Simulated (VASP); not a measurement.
Input of a VASP 6.6.1 run:

INCAR

```
ALGO = Fast ; EDIFF = 1E-6
ENCUT = 520 ; GGA = PE
ISIF = 2 ; ISMEAR = 0
LASPH = T ; LCHARG = F
LREAL = F ; LWAVE = F
NBANDS = 46 ; NELM = 100
PREC = Accurate ; SIGMA = 0.1
```

Contents of KPOINTS:

```
k-points
0
Gamma
  4 4 4
```

POSCAR

```
RhCl3
1.0
    3.0002756100     -5.1965484600      0.0000000000
    3.0002756100      5.1965484600      0.0000000000
   -1.9598717700      0.0000000000      5.8831229200
Rh Cl
2 6
Direct
    0.1666437500      0.8333562600      0.0000000000
    0.8333562600      0.1666437500      0.0000000000
    0.9242224100      0.5727953300      0.2231728400
    0.4272046700      0.0757776100      0.7768271600
    0.7783061300      0.7783061300      0.7761847400
    0.2216938900      0.2216938900      0.2238152500
    0.5727953300      0.9242224100      0.2231728400
    0.0757776100      0.4272046700      0.7768271600
```

Potentials or basis: VASP PAW PBE potentials, release 64 (Rh_pv, Cl).

The run is started by

```sh
$ cat potpaw_PBE.64/Rh_pv/POTCAR potpaw_PBE.64/Cl/POTCAR > POTCAR
$ mpirun -np 1 vasp_std > vasp.out
```

Problem. Predict the band gap on the k mesh.

Solution. 1.48 eV, indirect (least direct gap 1.59 eV).

Problem. Predict the pressure.

Solution. 1.3 GPa.

Problem. Predict the largest force.

Solution. 0.013 eV/Å.

Forces on the atoms (eV/Å):
```
Rh   0.000  0.000  0.000
Rh   0.000  0.000  0.000
Cl  -0.009  0.008 -0.007
Cl   0.009  0.008  0.007
Cl  -0.003  0.000 -0.001
Cl   0.003  0.000  0.001
Cl  -0.009 -0.008 -0.007
Cl   0.009 -0.008  0.007
```

Caveat: this functional lacks dispersion, which binds the layers, so the pressure and a relaxed spacing across them are unreliable. A k mesh can miss the band edges.

Time and hardware: the PBE single point behind this (8 atoms in its input) took 3.5 min (wall time) on one MPI rank of Intel Xeon Platinum 8175M (Skylake/Cascade Lake). The host was shared, so the time is rough.
